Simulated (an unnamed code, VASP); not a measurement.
# CoSi in two plane-wave programs, part 2 of 2

Aim: how closely do two programs agree when they are given the same cell, functional and k mesh? The cell is taken from a series of runs on this material, whose earlier steps may have relaxed, scaled, displaced or heated it; both programs get it as it stands.

VASP 6.6.1 and the unnamed code.

So far: The starting structure; the unnamed code: zone-centre phonons, LDA.

**3. VASP: zone-centre phonons, LDA**

Level of this step: LDA, no spin polarisation; plane waves and PAW (Si, Co) (VASP).

The same cell, functional (in two slightly different forms), mesh and smearing now go to VASP, with its own data sets.

Lines of VASP's logs that name or quote its potential files are left out.

INCAR

```
SYSTEM = CoSi
PREC = Accurate
ENCUT = 600
EDIFF = 1E-08
NELM = 120
ISMEAR = 1
SIGMA = 0.2
LREAL = .FALSE.
ALGO = Normal
GGA = PW92
NBANDS = 34
LASPH = .TRUE.
LORBIT = 11
LWAVE = .FALSE.
LCHARG = .FALSE.
ISIF = 2
IBRION = 8
GGA_COMPAT = .FALSE.
KPAR = 2
```

POSCAR

```
CoSi
1.0
    4.2615312989      0.0000000000      0.0000000000
    0.0000000000      4.2615312989      0.0000000000
    0.0000000000      0.0000000000      4.2615312989
Si Co
4 4
Direct
    0.8437985724      0.8437985724      0.8437985724
    0.6562014276      0.1562014276      0.3437985724
    0.3437985724      0.6562014276      0.1562014276
    0.1562014276      0.3437985724      0.6562014276
    0.1473616315      0.1473616315      0.1473616315
    0.3526383685      0.8526383685      0.6473616315
    0.6473616315      0.3526383685      0.8526383685
    0.8526383685      0.6473616315      0.3526383685
```

KPOINTS

```
Automatic mesh
0
Gamma
8 8 8
0 0 0
```

PAW data sets: Si and Co (LDA family, release 64).

Started as:

```console
mpirun -np 2 vasp_std
```

Numbers of over 12 decimals in the logs are rounded to 6 here.

Log:

```text
[banner, memory and clock lines left out]
running    2 mpi-ranks, on    1 nodes
 distrk:  each k-point on    1 cores,    2 groups
 distr:  one band on    1 cores,    1 groups

 POSCAR found type information on POSCAR SiCo
 POSCAR found :  2 types and       8 ions
|                                                                             |
|               ----> ADVICE to this user running VASP <----                  |
|                                                                             |
|     You enforced a specific xc type in the INCAR file but a different       |
|     [... a line on the potential file left out ...]
|     I HOPE YOU KNOW WHAT YOU ARE DOING!                                     |
|                                                                             |

 LDA part: xc-table for (Slater(with rela. corr.)+PW92), standard interpolation
 POSCAR, INCAR and KPOINTS ok, starting setup
 FFT: planning ... GRIDC
 FFT: planning ... GRID_SOFT
 FFT: planning ... GRID
 WAVECAR not read
 entering main loop
       N       E                     dE             d eps       ncg     rms          rms(c)
DAV:   1     0.390279740033E+03    0.39028E+03   -0.24780E+04  3060   0.205E+03
DAV:   2    -0.328576882607E+02   -0.42314E+03   -0.40724E+03  3060   0.413E+02
DAV:   3    -0.664899670354E+02   -0.33632E+02   -0.32331E+02  3270   0.142E+02
DAV:   4    -0.680590213611E+02   -0.15691E+01   -0.15534E+01  4180   0.275E+01
DAV:   5    -0.681018513555E+02   -0.42830E-01   -0.42761E-01  4062   0.449E+00    0.316E+01
DAV:   6    -0.709331923069E+02   -0.28313E+01   -0.10959E+02  4262   0.135E+02    0.224E+01
DAV:   7    -0.624373668586E+02    0.84958E+01   -0.45186E+01  3626   0.981E+01    0.971E+00
DAV:   8    -0.624724752283E+02   -0.35108E-01   -0.38785E+00  3650   0.128E+01    0.317E+00
DAV:   9    -0.623585576772E+02    0.11392E+00   -0.30188E-01  4548   0.671E+00    0.117E+00
DAV:  10    -0.623544333560E+02    0.41243E-02   -0.23245E-02  4198   0.109E+00    0.555E-01
DAV:  11    -0.623513800044E+02    0.30534E-02   -0.57304E-03  5154   0.854E-01    0.855E-02
DAV:  12    -0.623513663549E+02    0.13649E-04   -0.46215E-04  4038   0.219E-01    0.514E-02
DAV:  13    -0.623513558857E+02    0.10469E-04   -0.90776E-05  4876   0.693E-02    0.214E-02
DAV:  14    -0.623513540843E+02    0.18014E-05   -0.14546E-05  4446   0.453E-02    0.627E-03
DAV:  15    -0.623513540536E+02    0.30699E-07   -0.66636E-07  3544   0.689E-03    0.366E-03
DAV:  16    -0.623513540158E+02    0.37716E-07   -0.13083E-07  3348   0.225E-03    0.410E-04
DAV:  17    -0.623513540132E+02    0.26007E-08   -0.12358E-08  1810   0.144E-03
   1 F= -.62351354E+02 E0= -.62356293E+02  d E =0.148162E-01
 Linear response reoptimize wavefunctions to high precision
DAV:   1    -0.623513540134E+02   -0.19327E-09   -0.50916E-09  2190   0.731E-04
DAV:   2    -0.623513540136E+02   -0.20600E-09   -0.17602E-09  1712   0.339E-04
DAV:   3    -0.623513540137E+02   -0.10505E-09   -0.70689E-10  1704   0.240E-04
 Linear response DOF=           2
 Linear response progress:
  Degree of freedom:   1/  2
       N       E                     dE             d eps       ncg     rms          rms(c)
RMM:   1    -0.300809201479E-01   -0.30081E-01    0.42270E-02 48140   0.127E+00
RMM:   2    -0.229546242062E-01    0.71263E-02   -0.12961E-03 21062   0.738E-01    0.162E-01
RMM:   3    -0.245596175133E-01   -0.16050E-02   -0.34445E-03 20989   0.581E-01    0.380E-01
RMM:   4    -0.233107359751E-01    0.12489E-02   -0.12105E-03 20102   0.395E-01    0.679E-02
RMM:   5    -0.235069841496E-01   -0.19625E-03   -0.45297E-04 27146   0.128E-01    0.265E-02
RMM:   6    -0.235036760279E-01    0.33081E-05   -0.47253E-05 23902   0.604E-02    0.211E-02
RMM:   7    -0.234986527858E-01    0.50232E-05   -0.25685E-05 23157   0.354E-02    0.156E-02
RMM:   8    -0.234924698988E-01    0.61829E-05   -0.34476E-06 22723   0.237E-02    0.794E-03
RMM:   9    -0.235046249268E-01   -0.12155E-04   -0.43443E-06 28989   0.106E-02    0.183E-03
RMM:  10    -0.235060282328E-01   -0.14033E-05    0.13800E-06 23682   0.557E-03    0.350E-03
RMM:  11    -0.235067655394E-01   -0.73731E-06   -0.28640E-07 23458   0.448E-03    0.981E-04
RMM:  12    -0.235048416813E-01    0.19239E-05   -0.16981E-07 26770   0.197E-03    0.331E-04
RMM:  13    -0.235041835873E-01    0.65809E-06    0.10975E-07 29384   0.122E-03    0.196E-04
RMM:  14    -0.235045285248E-01   -0.34494E-06   -0.20944E-08 29442   0.537E-04    0.732E-05
RMM:  15    -0.235045229663E-01    0.55585E-08    0.13382E-08 35650   0.167E-04    0.291E-05
 first order change of Fermi-energy  -0.51194E-01
 force on displaced ion       1 direction 1 : -15.758  -2.358  -2.357
 Linear response progress:
  Degree of freedom:   2/  2
       N       E                     dE             d eps       ncg     rms          rms(c)
RMM:   1    -0.188210798217E+00   -0.18821E+00   -0.18123E-01 32204   0.214E+00
RMM:   2    -0.175689138842E+00    0.12522E-01   -0.52540E-03 22142   0.891E-01    0.183E-01
RMM:   3    -0.176379507348E+00   -0.69037E-03   -0.29124E-03 23969   0.408E-01    0.286E-01
RMM:   4    -0.175989686966E+00    0.38982E-03   -0.17785E-03 21593   0.403E-01    0.148E-01
RMM:   5    -0.176185999867E+00   -0.19631E-03   -0.41630E-04 22497   0.169E-01    0.382E-02
RMM:   6    -0.176292418537E+00   -0.10642E-03   -0.15193E-04 23406   0.118E-01    0.238E-02
RMM:   7    -0.176359057906E+00   -0.66639E-04   -0.72033E-05 25257   0.660E-02    0.308E-02
RMM:   8    -0.176357762716E+00    0.12952E-05   -0.18015E-05 23317   0.373E-02    0.577E-03
RMM:   9    -0.176343865564E+00    0.13897E-04   -0.55009E-06 28822   0.128E-02    0.300E-03
RMM:  10    -0.176350920513E+00   -0.70549E-05   -0.72087E-07 27323   0.527E-03    0.220E-03
RMM:  11    -0.176350861771E+00    0.58742E-07   -0.93087E-08 25298   0.286E-03    0.856E-04
RMM:  12    -0.176346803705E+00    0.40581E-05   -0.35815E-08 29159   0.125E-03    0.264E-04
RMM:  13    -0.176346112786E+00    0.69092E-06   -0.20655E-09 30949   0.447E-04    0.106E-04
RMM:  14    -0.176346376825E+00   -0.26404E-06   -0.72055E-09 30481   0.200E-04    0.595E-05
RMM:  15    -0.176345954933E+00    0.42189E-06    0.42260E-10 31412   0.976E-05    0.144E-05
RMM:  16    -0.176346014960E+00   -0.60027E-07   -0.10343E-09 33458   0.639E-05    0.866E-06
RMM:  17    -0.176346039800E+00   -0.24840E-07   -0.13202E-09 32910   0.476E-05    0.219E-06
RMM:  18    -0.176346035979E+00    0.38208E-08   -0.12307E-09 32072   0.448E-05    0.949E-07
 first order change of Fermi-energy  -0.15960E+00
 force on displaced ion       5 direction 1 : -17.176   0.019   0.020
 Linear response finished
```

Parts of OUTCAR (step 3):

```text
ion  position               nearest neighbor table
   1  0.844  0.844  0.844-   5 2.24   6 2.25   7 2.25   8 2.25   6 2.32   7 2.32   8 2.32   3 2.64
                             4 2.64   2 2.64   2 2.64   4 2.64   3 2.64
   2  0.656  0.156  0.344-   6 2.24   5 2.25   8 2.25   7 2.25   8 2.32   5 2.32   7 2.32   1 2.64
                             1 2.64   3 2.64   3 2.64   4 2.64   4 2.64
   3  0.344  0.656  0.156-   7 2.24   5 2.25   8 2.25   6 2.25   8 2.32   5 2.32   6 2.32   1 2.64
                             4 2.64   2 2.64   2 2.64   4 2.64   1 2.64
   4  0.156  0.344  0.656-   8 2.24   7 2.25   6 2.25   5 2.25   6 2.32   7 2.32   5 2.32   1 2.64
                             3 2.64   2 2.64   1 2.64   2 2.64   3 2.64
   5  0.147  0.147  0.147-   1 2.24   2 2.25   3 2.25   4 2.25   2 2.32   3 2.32   4 2.32   6 2.62
                             7 2.62   8 2.62   6 2.62   8 2.62   7 2.62
   6  0.353  0.853  0.647-   2 2.24   1 2.25   4 2.25   3 2.25   4 2.32   1 2.32   3 2.32   8 2.62
                             5 2.62   5 2.62   7 2.62   7 2.62   8 2.62
   7  0.647  0.353  0.853-   3 2.24   1 2.25   4 2.25   2 2.25   4 2.32   1 2.32   2 2.32   8 2.62
                             5 2.62   8 2.62   6 2.62   6 2.62   5 2.62
   8  0.853  0.647  0.353-   4 2.24   3 2.25   2 2.25   1 2.25   2 2.32   3 2.32   1 2.32   7 2.62
                             5 2.62   7 2.62   5 2.62   6 2.62   6 2.62

  LATTYP: Found a simple cubic cell.
 ALAT       =     4.2615312989

 Subroutine GETGRP returns: Found 12 space group operations
 (whereof  3 operations were pure point group operations)

The static configuration has the point symmetry C_3 .
 The point group associated with its full space group is T   .

 Found     45 irreducible k-points:

   k-points           NKPTS =     45   k-points in BZ     NKDIM =     45   number of bands    NBANDS=     34

   dimension x,y,z NGX =    36 NGY =   36 NGZ =   36
   dimension x,y,z NGXF=    72 NGYF=   72 NGZF=   72

   ENCUT  =  600.0 eV  44.10 Ry    6.64 a.u.   8.51  8.51  8.51*2*pi/ulx,y,z

   NELECT =      52.0000    total number of electrons

 k-points in reciprocal lattice and weights: Automatic mesh
   0.00000000  0.00000000  0.00000000       0.002
   0.12500000  0.00000000  0.00000000       0.012
   0.25000000  0.00000000  0.00000000       0.012
   0.37500000  0.00000000  0.00000000       0.012
   0.50000000  0.00000000  0.00000000       0.006
   0.12500000  0.12500000  0.00000000       0.023
   0.25000000  0.12500000  0.00000000       0.023
  -0.12500000  0.25000000  0.00000000       0.023
   0.37500000  0.12500000  0.00000000       0.023
[...]
0.50000000  0.50000000  0.37500000       0.012
   0.50000000  0.50000000  0.50000000       0.002

 average (electrostatic) potential at core
       1 -77.2875       2 -77.2875       3 -77.2875       4 -77.2875       5 -74.4365
       6 -74.4365       7 -74.4365       8 -74.4365

[...]
1.50278      3.63355      2.75875        -0.003153     -0.003153      0.003153
      2.75875      1.50278      3.63355         0.003153     -0.003153     -0.003153
      3.63355      2.75875      1.50278        -0.003153      0.003153     -0.003153
 -----------------------------------------------------------------------------------
    total drift:                                0.000000      0.000000      0.000000

 Eigenvectors and eigenvalues of the dynamical matrix
 ----------------------------------------------------

   1 f  =   14.922705 THz    93.762121 2PiTHz  497.767859 cm-1    61.715321 meV
             X         Y         Z           dx          dy          dz
      3.595874  3.595874  3.595874     0.059993    0.087924   -0.081577
      2.796423  0.665657  1.465108    -0.310752   -0.416073    0.364498
      1.465108  2.796423  0.665657    -0.310151    0.415735    0.364056
      0.665657  1.465108  2.796423     0.060593   -0.088261   -0.081135
      0.627986  0.627986  0.627986     0.113155   -0.133872   -0.000064
      1.502779  3.633545  2.758752     0.059764    0.086898   -0.195204
      2.758752  1.502779  3.633545     0.059501   -0.086665   -0.195268
      3.633545  2.758752  1.502779     0.112891    0.134105    0.000000

   2 f  =   14.922705 THz    93.762121 2PiTHz  497.767859 cm-1    61.715321 meV
             X         Y         Z           dx          dy          dz
      3.595874  3.595874  3.595874    -0.360444   -0.435324   -0.415132
      2.796423  0.665657  1.465108    -0.037823    0.003253    0.168934
      1.465108  2.796423  0.665657     0.082093   -0.070569    0.080723
      0.665657  1.465108  2.796423    -0.240528    0.368008   -0.326921
      0.627986  0.627986  0.627986     0.099091    0.093023    0.187211
      1.502779  3.633545  2.758752     0.145551   -0.099091   -0.017289
      2.758752  1.502779  3.633545     0.093023    0.145551   -0.029992
      3.633545  2.758752  1.502779     0.046563   -0.046563    0.199914

   3 f  =   14.922705 THz    93.762121 2PiTHz  497.767859 cm-1    61.715321 meV
             X         Y         Z           dx          dy          dz
      3.595874  3.595874  3.595874     0.276614    0.113123    0.176196
      2.796423  0.665657  1.465108     0.334719    0.192113   -0.220537
      1.465108  2.796423  0.665657    -0.327263    0.179495    0.266423
      0.665657  1.465108  2.796423    -0.385369    0.258484   -0.310764
      0.627986  0.627986  0.627986    -0.131692   -0.115718    0.070126
      1.502779  3.633545  2.758752    -0.123325   -0.150318   -0.039523
      2.758752  1.502779  3.633545     0.166650   -0.106160    0.030604
      3.633545  2.758752  1.502779     0.158282   -0.140760   -0.000000

   4 f  =   12.725336 THz    79.955643 2PiTHz  424.471511 cm-1    52.627736 meV
             X         Y         Z           dx          dy          dz
      3.595874  3.595874  3.595874     0.233781    0.067226   -0.394292
      2.796423  0.665657  1.465108     0.368865   -0.052744    0.371506
      1.465108  2.796423  0.665657    -0.212706   -0.057713   -0.283331
      0.665657  1.465108  2.796423    -0.347790   -0.177683    0.260546
      0.627986  0.627986  0.627986    -0.080628    0.066122   -0.170369
      1.502779  3.633545  2.758752    -0.004325    0.080648    0.186088
      2.758752  1.502779  3.633545     0.066091   -0.004451   -0.183804
      3.633545  2.758752  1.502779    -0.010213    0.010075    0.199522

   5 f  =   12.725336 THz    79.955643 2PiTHz  424.471511 cm-1    52.627736 meV
             X         Y         Z           dx          dy          dz
      3.595874  3.595874  3.595874    -0.332565    0.063338    0.143110
      2.796423  0.665657  1.465108     0.229824   -0.436129   -0.237973
      1.465108  2.796423  0.665657     0.268446    0.443464   -0.194486
      0.665657  1.465108  2.796423    -0.293944   -0.056002    0.099623
      0.627986  0.627986  0.627986    -0.134382   -0.140127    0.024564
      1.502779  3.633545  2.758752     0.183290   -0.079652    0.040875
      2.758752  1.502779  3.633545     0.178613    0.074592    0.065440
      3.633545  2.758752  1.502779    -0.139058    0.135066    0.000000

   6 f  =   12.725336 THz    79.955643 2PiTHz  424.471511 cm-1    52.627736 meV
             X         Y         Z           dx          dy          dz
      3.595874  3.595874  3.595874     0.211985   -0.449065    0.185052
      2.796423  0.665657  1.465108    -0.145981   -0.131150   -0.124671
      1.465108  2.796423  0.665657    -0.304768    0.100992   -0.303462
      0.665657  1.465108  2.796423     0.053198    0.418907    0.363843
      0.627986  0.627986  0.627986     0.123490   -0.125705   -0.100897
      1.502779  3.633545  2.758752    -0.078711   -0.164197    0.059244
      2.758752  1.502779  3.633545    -0.059485    0.185001   -0.041748
      3.633545  2.758752  1.502779     0.142716    0.146509    0.000095

   7 f  =   12.493239 THz    78.497336 2PiTHz  416.729599 cm-1    51.667862 meV
             X         Y         Z           dx          dy          dz
      3.595874  3.595874  3.595874    -0.288605   -0.288605   -0.288605
      2.796423  0.665657  1.465108     0.288605    0.288605   -0.288605
      1.465108  2.796423  0.665657    -0.288605    0.288605    0.288605
      0.665657  1.465108  2.796423     0.288605   -0.288605    0.288605
      0.627986  0.627986  0.627986     0.006375    0.006375    0.006375
      1.502779  3.633545  2.758752    -0.006375   -0.006375    0.006375
      2.758752  1.502779  3.633545     0.006375   -0.006375   -0.006375
      3.633545  2.758752  1.502779    -0.006375    0.006375   -0.006375

   8 f  =   11.292623 THz    70.953646 2PiTHz  376.681374 cm-1    46.702517 meV
             X         Y         Z           dx          dy          dz
      3.595874  3.595874  3.595874     0.244887    0.082447   -0.327335
      2.796423  0.665657  1.465108    -0.244887   -0.082447   -0.327335
      1.465108  2.796423  0.665657     0.244887   -0.082447    0.327335
      0.665657  1.465108  2.796423    -0.244887    0.082447    0.327335
      0.627986  0.627986  0.627986     0.119435    0.105642   -0.225077
      1.502779  3.633545  2.758752    -0.119435   -0.105642   -0.225077
      2.758752  1.502779  3.633545     0.119435   -0.105642    0.225077
      3.633545  2.758752  1.502779    -0.119435    0.105642    0.225077

   9 f  =   11.292623 THz    70.953646 2PiTHz  376.681374 cm-1    46.702517 meV
             X         Y         Z           dx          dy          dz
      3.595874  3.595874  3.595874    -0.236588    0.330373   -0.093785
      2.796423  0.665657  1.465108     0.236588   -0.330373   -0.093785
      1.465108  2.796423  0.665657    -0.236588   -0.330373    0.093785
      0.665657  1.465108  2.796423     0.236588    0.330373    0.093785
      0.627986  0.627986  0.627986    -0.190941    0.198904   -0.007963
      1.502779  3.633545  2.758752     0.190941   -0.198904   -0.007963
      2.758752  1.502779  3.633545    -0.190941   -0.198904    0.007963
      3.633545  2.758752  1.502779     0.190941    0.198904    0.007963

  10 f  =   11.217490 THz    70.481566 2PiTHz  374.175177 cm-1    46.391788 meV
             X         Y         Z           dx          dy          dz
      3.595874  3.595874  3.595874    -0.210598    0.188730   -0.098782
      2.796423  0.665657  1.465108    -0.370225    0.043017   -0.306118
      1.465108  2.796423  0.665657    -0.369066   -0.039797   -0.307388
      0.665657  1.465108  2.796423    -0.209439   -0.185509   -0.097513
      0.627986  0.627986  0.627986     0.275441    0.041350    0.046659
      1.502779  3.633545  2.758752     0.125826    0.170618    0.232911
      2.758752  1.502779  3.633545     0.124798   -0.172841    0.231721
      3.633545  2.758752  1.502779     0.274413   -0.043574    0.047849

  11 f  =   11.217490 THz    70.481566 2PiTHz  374.175177 cm-1    46.391788 meV
             X         Y         Z           dx          dy          dz
      3.595874  3.595874  3.595874    -0.228442   -0.177667    0.386770
      2.796423  0.665657  1.465108    -0.023707    0.009220    0.132545
      1.465108  2.796423  0.665657    -0.136038   -0.321360    0.255603
      0.665657  1.465108  2.796423    -0.340772   -0.134472    0.263712
    [... 145 further lines ...]
      2.758752  1.502779  3.633545    -0.342940   -0.227457    0.001402
      3.633545  2.758752  1.502779    -0.342941   -0.227458    0.001127

 ELASTIC MODULI CONTR FROM IONIC RELAXATION (kBar)
 Direction    XX          YY          ZZ          XY          YZ          ZX
 --------------------------------------------------------------------------------
 XX         -72.5562    -13.0177    -13.0177     -0.0000     -0.0000      0.0000
 YY         -13.0177    -72.5562    -13.0177     -0.0000      0.0000     -0.0000
 ZZ         -13.0177    -13.0177    -72.5562      0.0000     -0.0000     -0.0000
 XY           0.0000     -0.0000      0.0000   -122.0120     -0.0000     -0.0000
 YZ          -0.0000      0.0000     -0.0000     -0.0000   -122.0120     -0.0000
 ZX          -0.0000     -0.0000     -0.0000     -0.0000     -0.0000   -122.0120
 --------------------------------------------------------------------------------
```

This run has no spin polarisation, so a moment on Co, if there is one, isn't seen.

**4. Differences**

Known differences besides the potentials themselves: the data sets hold 84 valence electrons in the unnamed code (on its PAW soft_1 files) and 52 in VASP; the cutoff is 420 eV in the unnamed code and 600 eV in VASP; VASP's log shows a relativistic correction to its local exchange, the unnamed code's none. Total energies have different zeros and are not compared.

The two programs side by side:

```csv
quantity,unnamed code,VASP,difference
optical mode 1 to 2 (cm⁻¹),239.2,239.0,+0.06 %
optical mode 3 (cm⁻¹),241.6,244.5,-1.21 %
optical mode 4 to 6 (cm⁻¹),258.9,258.3,+0.26 %
optical mode 7 to 9 (cm⁻¹),286.9,286.7,+0.06 %
optical mode 10 to 12 (cm⁻¹),371.0,374.2,-0.84 %
optical mode 13 to 14 (cm⁻¹),374.0,376.7,-0.72 %
optical mode 15 (cm⁻¹),415.0,416.7,-0.42 %
optical mode 16 to 18 (cm⁻¹),421.1,424.5,-0.79 %
optical mode 19 to 21 (cm⁻¹),492.5,497.8,-1.06 %
```

Modes are paired by rising frequency, not by their patterns, so a pair may set unlike modes beside each other; they are those without the splitting of longitudinal modes.

**5. Outcome**

```json
{
 "r.m.s. difference of the optical zone-centre modes, each program's sorted by frequency (zone-centre phonons, LDA)": "2.9 cm⁻¹",
 "difference in optical mode 3 (zone-centre phonons, LDA)": "-1.2 %"
}
```

What this shows: The r.m.s. difference of the optical zone-centre modes, each program's sorted by frequency is 2.9 cm⁻¹ (zone-centre phonons, LDA). The data sets hold unlike numbers of valence electrons (84 in the unnamed code and 52 in VASP), so part of the differences may come from the potentials. Among the rows given in per cent, the largest difference of the zone-centre phonons, LDA pair is in optical mode 3, -1.2 %. Such differences can come from data sets, numerical settings and the points named under the comparisons, not from the functional's error against experiment.

[Lines on the potential files, build, host, timing and source positions are cut from VASP's logs without a mark.]

[Logs are printed without paths, hosts, clocks, repeated set-up lines and the standing remarks that a program may print on its own settings, such as how far it seeks lower states.]

[Hosts, paths, dates, database ids (printed as entryN), source tags and the programs' standing remarks are cut or masked in the printed files.]

[VASP runs that did not converge can be left out without a line of their own.]
